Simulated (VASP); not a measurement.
# A VASP study of InSe (PBEsol): structure first, properties next

How well does PBEsol reproduce what experiment finds for InSe? The cell is relaxed first, and properties follow on it. The steps: full relaxation (PBEsol), second relaxation, single point with fields (PBEsol), band structure (PBEsol), density of states (PBEsol), vibrations at Γ (PBEsol), optical spectrum (PBEsol) and band structure (PBEsol), changed input. The start is a cell from a database of measured crystal structures.

Program: VASP 6.6.1. Level of theory: PBEsol; plane waves and PAW (In_d, Se). Results are calculated unless marked as measured.

**What experiment says.**

“Indium selenide: an insight into electronic band structure and surface excitations” (2017, pmc:5469805) reports for InSe, beta polytype, hexagonal, by X-ray diffraction (single crystal grown by modified Bridgman-Stockbarger method): lattice constant a (a = b) 4.005 ± 0.004 Å; lattice constant c 16.66 ± 0.004 Å.

The database entry behind the starting cell differs from later determinations by our own check (c about 1.7 % long), so it need not match the best structure at ambient conditions.

## (1) The structure

Before any relaxation, the start is as follows. Symmetry: P6_3/mmc, No. 194, hexagonal system. Conventional cell: a = 4.050 Å, b = 4.050 Å, c = 16.930 Å, α = 90.00°, β = 90.00°, γ = 120.00°. Nearest to In lie 3 Se at 2.52 Å. Nearest to Se lie 3 In at 2.52 Å. Farther neighbours and most contacts between anions are not listed.

Structure file:

```cif
data_structure
_symmetry_space_group_name_H-M 'P6_3/mmc'
_symmetry_Int_Tables_number 194
_cell_length_a 4.0500
_cell_length_b 4.0500
_cell_length_c 16.9300
_cell_angle_alpha 90.000
_cell_angle_beta 90.000
_cell_angle_gamma 120.000
_cell_volume 240.49
loop_
_atom_site_label
_atom_site_type_symbol
_atom_site_symmetry_multiplicity
_atom_site_Wyckoff_symbol
_atom_site_fract_x
_atom_site_fract_y
_atom_site_fract_z
_atom_site_occupancy
In1 In 4 f 0.33333 0.66667 0.15700 1
Se1 Se 4 f 0.33333 0.66667 0.60200 1
```

## (2) Full relaxation (PBEsol)

Properties are meant for the cell that this level of theory prefers, so cell and atoms are relaxed first (ISIF = 3) until forces and stress are small; EDIFFG sets the threshold. PBEsol restores the gradient expansion of exchange and is tuned for the cells of solids.

INCAR reads:

```
SYSTEM = InSe
PREC = Accurate
ENCUT = 400
EDIFF = 1E-06
NELM = 100
ISMEAR = 0
SIGMA = 0.05
LREAL = .FALSE.
ALGO = Normal
GGA = PS
NBANDS = 47
LORBIT = 11
LWAVE = .FALSE.
LCHARG = .FALSE.
KPAR = 4
IBRION = 2
NSW = 60
ISIF = 3
EDIFFG = -0.01
```

POSCAR reads:

```
InSe
1.0
    4.0500000000      0.0000000000      0.0000000000
   -2.0250000000      3.5074028853      0.0000000000
    0.0000000000      0.0000000000     16.9300000000
In Se
4 4
Direct
    0.3333333333      0.6666666667      0.1570000000
    0.6666666667      0.3333333333      0.6570000000
    0.3333333333      0.6666666667      0.3430000000
    0.6666666667      0.3333333333      0.8430000000
    0.3333333333      0.6666666667      0.6020000000
    0.6666666667      0.3333333333      0.1020000000
    0.3333333333      0.6666666667      0.8980000000
    0.6666666667      0.3333333333      0.3980000000
```

KPOINTS reads:

```
Automatic mesh
0
Gamma
6 6 2
0 0 0
```

The projector-augmented-wave data sets are In_d and Se (PBE family, release 64).

Launch:

```
mpirun -np 4 vasp_std
```

What it wrote:

```text
[banner, memory and clock lines left out]
running    4 mpi-ranks, on    1 nodes
 distrk:  each k-point on    1 cores,    4 groups
 distr:  one band on    1 cores,    1 groups

 POSCAR found type information on POSCAR InSe
 POSCAR found :  2 types and       8 ions
|                                                                             |
|               ----> ADVICE to this user running VASP <----                  |
|                                                                             |
|     You enforced a specific xc type in the INCAR file but a different       |
|     [... a line on the potential file left out ...]
|     I HOPE YOU KNOW WHAT YOU ARE DOING!                                     |
|                                                                             |

 LDA part: xc-table for (Slater+PW92), standard interpolation
 POSCAR, INCAR and KPOINTS ok, starting setup
 FFT: planning ... GRIDC
 FFT: planning ... GRID_SOFT
 FFT: planning ... GRID
 WAVECAR not read
 entering main loop
       N       E                     dE             d eps       ncg     rms          rms(c)
DAV:   1     0.717543643214E+03    0.71754E+03   -0.29614E+04  1324   0.149E+03
DAV:   2     0.766190427885E+02   -0.64092E+03   -0.62253E+03  1316   0.415E+02
DAV:   3    -0.240047483927E+02   -0.10062E+03   -0.97936E+02  1618   0.184E+02
DAV:   4    -0.302932186862E+02   -0.62885E+01   -0.62490E+01  1576   0.459E+01
DAV:   5    -0.305378814852E+02   -0.24466E+00   -0.24454E+00  1684   0.895E+00    0.119E+01
DAV:   6    -0.296084877606E+02    0.92939E+00   -0.15872E+00  1722   0.165E+01    0.628E+00
DAV:   7    -0.295015400476E+02    0.10695E+00   -0.10910E+00  1996   0.744E+00    0.151E+00
DAV:   8    -0.294961158133E+02    0.54242E-02   -0.15764E-01  1940   0.416E+00    0.107E+00
DAV:   9    -0.294986067141E+02   -0.24909E-02   -0.20316E-02  1858   0.698E-01    0.459E-01
DAV:  10    -0.294975771761E+02    0.10295E-02   -0.50734E-03  1722   0.104E+00    0.286E-01
DAV:  11    -0.294978750364E+02   -0.29786E-03   -0.12849E-03  1529   0.176E-01    0.539E-02
DAV:  12    -0.294978694452E+02    0.55912E-05   -0.51839E-05  2113   0.394E-02    0.516E-02
DAV:  13    -0.294978693335E+02    0.11166E-06   -0.19042E-06  1201   0.781E-03
   1 F= -.29497869E+02 E0= -.29497106E+02  d E =-.294979E+02
 curvature:   0.00 expect dE= 0.000E+00 dE for cont linesearch  0.000E+00
 trial: gam= 0.00000 g(F)=  0.208E+01 g(S)=  0.161E+01 ort = 0.000E+00 (trialstep = 0.100E+01)
 search vector abs. value=  0.369E+01
 bond charge predicted
       N       E                     dE             d eps       ncg     rms          rms(c)
DAV:   1    -0.382783521851E+02   -0.87805E+01   -0.10778E+03  1687   0.387E+02    0.210E+01
DAV:   2    -0.328760370054E+02    0.54023E+01   -0.62194E+01  1665   0.708E+01    0.895E+00
DAV:   3    -0.305848406524E+02    0.22912E+01   -0.93228E+00  1737   0.297E+01    0.252E+00
DAV:   4    -0.305061313493E+02    0.78709E-01   -0.61479E-01  1679   0.463E+00    0.193E+00
DAV:   5    -0.304770677243E+02    0.29064E-01   -0.33564E-02  1942   0.120E+00    0.137E+00
DAV:   6    -0.304631778134E+02    0.13890E-01   -0.16495E-02  1949   0.118E+00    0.339E-01
DAV:   7    -0.304636403071E+02   -0.46249E-03   -0.52944E-03  1676   0.569E-01    0.107E-01
DAV:   8    -0.304637400098E+02   -0.99703E-04   -0.26438E-04  1745   0.111E-01    0.398E-02
DAV:   9    -0.304637580091E+02   -0.17999E-04   -0.24853E-05  1843   0.352E-02    0.250E-02
DAV:  10    -0.304637718858E+02   -0.13877E-04   -0.13347E-05  1301   0.215E-02    0.561E-03
DAV:  11    -0.304637735440E+02   -0.16582E-05   -0.10492E-06  1117   0.610E-03    0.201E-03
DAV:  12    -0.304637743142E+02   -0.77016E-06   -0.10883E-06  1038   0.417E-03
   2 F= -.30463774E+02 E0= -.30463774E+02  d E =-.965905E+00
[... from here on, the cycles between the ionic steps are left out ...]
   3 F= -.30670139E+02 E0= -.30670124E+02  d E =-.117227E+01
   4 F= -.30975624E+02 E0= -.30975624E+02  d E =-.305485E+00
   5 F= -.31026342E+02 E0= -.31026335E+02  d E =-.356203E+00
   6 F= -.31125183E+02 E0= -.31124991E+02  d E =-.988408E-01
   7 F= -.31140715E+02 E0= -.31140715E+02  d E =-.114373E+00
   8 F= -.31163915E+02 E0= -.31163915E+02  d E =-.232004E-01
   9 F= -.31172869E+02 E0= -.31172869E+02  d E =-.321545E-01
  10 F= -.31172867E+02 E0= -.31172867E+02  d E =-.321520E-01
  11 F= -.31175222E+02 E0= -.31175222E+02  d E =-.235576E-02
  12 F= -.31175315E+02 E0= -.31175315E+02  d E =-.244825E-02
  13 F= -.31175314E+02 E0= -.31175314E+02  d E =-.244780E-02
 curvature:  -0.52 expect dE=-0.175E-04 dE for cont linesearch -0.426E-06
 ZBRENT: accuracy reached
 trial: gam= 0.00292 g(F)=  0.307E-04 g(S)=  0.315E-05 ort =-0.775E-04 (trialstep = 0.990E+00)
 search vector abs. value=  0.334E-04
 bond charge predicted
       N       E                     dE             d eps       ncg     rms          rms(c)
DAV:   1    -0.311753718403E+02   -0.56865E-04   -0.40329E-03  1918   0.466E-01    0.521E-02
DAV:   2    -0.311753461355E+02    0.25705E-04   -0.19148E-04  1900   0.137E-01    0.160E-02
DAV:   3    -0.311753400807E+02    0.60547E-05   -0.14496E-05  1700   0.376E-02    0.868E-03
DAV:   4    -0.311753383959E+02    0.16848E-05   -0.22713E-06   730   0.134E-02    0.394E-03
DAV:   5    -0.311753375642E+02    0.83168E-06   -0.70586E-07   666   0.591E-03
  14 F= -.31175338E+02 E0= -.31175338E+02  d E =-.231517E-04
 trial-energy change:   -0.000023  1 .order   -0.000024   -0.000033   -0.000015
 step:   1.7563(harm=  1.7563)  dis= 0.00090  next Energy=   -31.175344 (dE=-0.295E-04)
 reached required accuracy - stopping structural energy minimisation
```

Run time: 3.5 min. Hardware: 4 MPI ranks of Intel Xeon Platinum 8488C (Sapphire Rapids), shared host; peak memory 1.3 GiB; 14 min of CPU time.

Lines that name or quote the potential files are left out of all logs, and their timing lines are given in words.

Parts of OUTCAR (step 2):

```text
ion  position               nearest neighbor table
   1  0.333  0.667  0.157-   6 2.52   6 2.52   6 2.52   3 3.15
   2  0.667  0.333  0.657-   5 2.52   5 2.52   5 2.52   4 3.15
   3  0.333  0.667  0.343-   8 2.52   8 2.52   8 2.52   1 3.15
   4  0.667  0.333  0.843-   7 2.52   7 2.52   7 2.52   2 3.15
   5  0.333  0.667  0.602-   2 2.52   2 2.52   2 2.52
   6  0.667  0.333  0.102-   1 2.52   1 2.52   1 2.52
   7  0.333  0.667  0.898-   4 2.52   4 2.52   4 2.52
   8  0.667  0.333  0.398-   3 2.52   3 2.52   3 2.52

  LATTYP: Found a hexagonal cell.
 ALAT       =     4.0500000000
 C/A-ratio  =     4.1802469136

 Subroutine GETGRP returns: Found 24 space group operations
 (whereof 12 operations were pure point group operations)

The static configuration has the point symmetry D_3d.
 The point group associated with its full space group is D_6h.

 Found     14 irreducible k-points:

   k-points           NKPTS =     14   k-points in BZ     NKDIM =     14   number of bands    NBANDS=     47

   dimension x,y,z NGX =    28 NGY =   28 NGZ =  112
   dimension x,y,z NGXF=    56 NGYF=   56 NGZF=  224

   ENCUT  =  400.0 eV  29.40 Ry    5.42 a.u.   6.60  6.60 27.61*2*pi/ulx,y,z

   NELECT =      76.0000    total number of electrons

 k-points in reciprocal lattice and weights: Automatic mesh
   0.00000000  0.00000000  0.00000000       0.014
   0.16666667  0.00000000  0.00000000       0.083
   0.33333333 -0.00000000  0.00000000       0.083
   0.50000000 -0.00000000  0.00000000       0.042
   0.16666667  0.16666667  0.00000000       0.083
   0.33333333  0.16666667  0.00000000       0.167
   0.33333333  0.33333333  0.00000000       0.028
   0.00000000  0.00000000  0.50000000       0.014
   0.16666667  0.00000000  0.50000000       0.083
[...]
0.33333333  0.16666667  0.50000000       0.167
   0.33333333  0.33333333  0.50000000       0.028

 average (electrostatic) potential at core
       1 -97.1398       2 -97.1398       3 -97.1398       4 -97.1398       5 -54.1516
       6 -54.1516       7 -54.1516       8 -54.1516

 E-fermi :   3.9896

 k-point     1 :       0.0000    0.0000    0.0000
  band No.  band energies     occupation
    ...
     34       2.6577      2.00000
     35       2.6577      2.00000
     36       2.7376      2.00000
     37       2.7376      2.00000
     38       3.7840      2.00000
     39       4.2020      0.00000
     40       5.4381      0.00000
     41       5.8817      0.00000
     42       5.8830      0.00000
     43       8.0506      0.00000
    ...

 k-point     2 :       0.1667    0.0000    0.0000
  band No.  band energies     occupation
    ...
     34       2.2731      2.00000
     35       2.3573      2.00000
     36       2.4768      2.00000
     37       2.7574      2.00000
     38       3.5687      2.00000
     39       5.4513      0.00000
     40       5.9533      0.00000
     41       6.4104      0.00000
     42       6.6856      0.00000
     43       7.3801      0.00000
    ...

 k-point     3 :       0.3333   -0.0000    0.0000
  band No.  band energies     occupation
    ...
     34       1.8385      2.00000
     35       1.8400      2.00000
     36       2.0157      2.00000
     37       2.6406      2.00000
     38       2.7868      2.00000
     39       5.2291      0.00000
     40       5.4869      0.00000
     41       5.8837      0.00000
     42       5.8914      0.00000
     43       7.2991      0.00000
    ...

  Total       -0.0155189     -0.0155189     -0.0286574      0.0000000      0.0000000     -0.0000000
  in kB       -0.1049995     -0.1049995     -0.1938931      0.0000000      0.0000000     -0.0000000
  external PRESSURE =      -0.1346307 kB  Pullay stress =       0.0000000 kB

  energy-cutoff  :      400.00
  volume of cell :      236.80
      direct lattice vectors                 reciprocal lattice vectors
     4.008612564 -0.000000000  0.000000000     0.249462871  0.144027456 -0.000000000
    -2.004306282  3.471560314  0.000000000     0.000000000  0.288054912 -0.000000000
     0.000000000  0.000000000 17.016330390    -0.000000000 -0.000000000  0.058767077

 POSITION                                       TOTAL-FORCE (eV/Angst)
 -----------------------------------------------------------------------------------
     -0.00000      2.31437      2.86653         0.000000      0.000000     -0.003905
      2.00431      1.15719     11.37469        -0.000000     -0.000000     -0.003905
     -0.00000      2.31437      5.64164         0.000000      0.000000      0.003905
      2.00431      1.15719     14.14980        -0.000000     -0.000000      0.003905
     -0.00000      2.31437     10.09518        -0.000000     -0.000000     -0.007028
      2.00431      1.15719      1.58702         0.000000     -0.000000     -0.007028
     -0.00000      2.31437     15.42931        -0.000000     -0.000000      0.007028
      2.00431      1.15719      6.92115         0.000000      0.000000      0.007028
 -----------------------------------------------------------------------------------
    total drift:                               -0.000000      0.000000      0.000000

  FREE ENERGIE OF THE ION-ELECTRON SYSTEM (eV)
  ---------------------------------------------------
  free  energy   TOTEN  =       -31.1753375642 eV

  energy  without entropy=      -31.1753375642  energy(sigma->0) =      -31.17533756

 reached required accuracy - stopping structural energy minimisation

 total charge
# of ion       s       p       d       tot
------------------------------------------
    1        0.858   0.675   9.885  11.418
    2        0.858   0.675   9.885  11.418
    3        0.858   0.675   9.885  11.418
    4        0.858   0.675   9.885  11.418
    5        1.474   2.324   0.023   3.821
    6        1.474   2.324   0.023   3.821
    7        1.474   2.324   0.023   3.821
    8        1.474   2.324   0.023   3.821
--------------------------------------------------
tot          9.330  11.998  39.631  60.959

[... 3 further parts left out ...]
```

The gap is read on the k-mesh alone, so it is an upper bound where the band edges lie off the mesh. The bonds form layers, held to each other by dispersion, which PBEsol lacks, so the spacing between them is unreliable. The PAW data sets were made with PBE, which is usual practice but a small mismatch for other functionals. The run keeps the 24 symmetry operations of its start, so it cannot find a distortion of lower symmetry.

Step by step:

| step | energy less that of the first step (eV) | largest force (eV/Å) | pressure (GPa) | volume (Å³) |
| --- | --- | --- | --- | --- |
| 1 | 0.0000 | 2.7392 | 5.12 | 240.49 |
| 2 | -0.9659 | 0.2371 | -4.41 | 275.08 |
| 3 | -1.1723 | 0.8702 | -2.37 | 263.73 |
| 4 | -1.4778 | 0.2819 | -1.26 | 250.76 |
| 5 | -1.5285 | 0.2202 | -0.40 | 243.70 |
| 6 | -1.6273 | 0.2896 | 0.49 | 237.81 |
| 7 | -1.6428 | 0.3384 | 1.21 | 233.73 |
| 8 | -1.6660 | 0.1253 | -0.35 | 237.40 |
| 9 | -1.6750 | 0.0958 | 0.14 | 236.16 |
| 10 | -1.6750 | 0.0998 | 0.17 | 236.11 |
| 11 | -1.6774 | 0.0249 | -0.02 | 236.85 |
| 12 | -1.6774 | 0.0110 | 0.01 | 236.73 |
| 13 | -1.6774 | 0.0107 | 0.01 | 236.74 |
| 14 | -1.6775 | 0.0070 | -0.01 | 236.80 |

| conventional cell, symmetrised | before | after | change |
| --- | --- | --- | --- |
| a (Å) | 4.050 | 4.009 | -1.0 % |
| b (Å) | 4.050 | 4.009 | -1.0 % |
| c (Å) | 16.930 | 17.016 | +0.5 % |
| volume (Å³/atom) | 30.06 | 29.60 | -1.5 % |

The atoms that moved most (Å, as changes of fractional coordinates times the final cell):

| atom | dx | dy | dz | length |
| --- | --- | --- | --- | --- |
| In3 | 0.000 | 0.000 | -0.195 | 0.195 |
| In1 | 0.000 | 0.000 | 0.195 | 0.195 |
| In2 | 0.000 | 0.000 | 0.195 | 0.195 |
| In4 | 0.000 | 0.000 | -0.195 | 0.195 |
| Se7 | 0.000 | 0.000 | 0.149 | 0.149 |
| Se5 | 0.000 | 0.000 | -0.149 | 0.149 |
| Se6 | 0.000 | 0.000 | -0.149 | 0.149 |
| Se8 | 0.000 | 0.000 | 0.149 | 0.149 |

Final coordinates:

```
In Se
1.0
     4.00861    0.00000    0.00000
    -2.00431    3.47156    0.00000
     0.00000    0.00000   17.01633
In Se
4 4
Direct
  0.33333 0.66667 0.16846
  0.66667 0.33333 0.66846
  0.33333 0.66667 0.33154
  0.66667 0.33333 0.83154
  0.33333 0.66667 0.59326
  0.66667 0.33333 0.09326
  0.33333 0.66667 0.90674
  0.66667 0.33333 0.40674
```

This step gave:

```
electrons                       : 76
bands                           : 47
irreducible k-points            : 14
symmetry operations             : 24
free energy (TOTEN)             : -31.18 eV
Fermi energy                    : 3.990 eV
pressure                        : -0.01346 GPa
metallic                        : no
valence top at k                : 0, 0, 0
conduction bottom at k          : 0, 0, 0
least direct gap at k           : 0, 0, 0
SCF cycles over all ionic steps : 115
gap on the k-mesh               : 0.4180 eV
least direct gap on the k-mesh  : 0.4180 eV
```

It ends with a largest force of 0.007 eV/Å and a pressure of -0.01 GPa. The volume lies -1.5 % from that of the database's start, which holds the thermal and zero-point expansion of its experiment.

[end of part 1 of 5]

[Lines on the potential files, build, host, timing and source positions are cut from VASP's logs without a mark.]

[Logs are printed without paths, hosts, clocks, repeated set-up lines and the standing remarks that a program may print on its own settings, such as how far it seeks lower states.]

[Hosts, paths, dates, database ids (printed as entryN), source tags and the programs' standing remarks are cut or masked in the printed files.]

[A measured line is paired with the nearest computed mode of its activity, which favours agreement.]

[In band tables of VASP the shares of atoms and orbitals are scaled to a sum of 1 inside the atoms' spheres.]
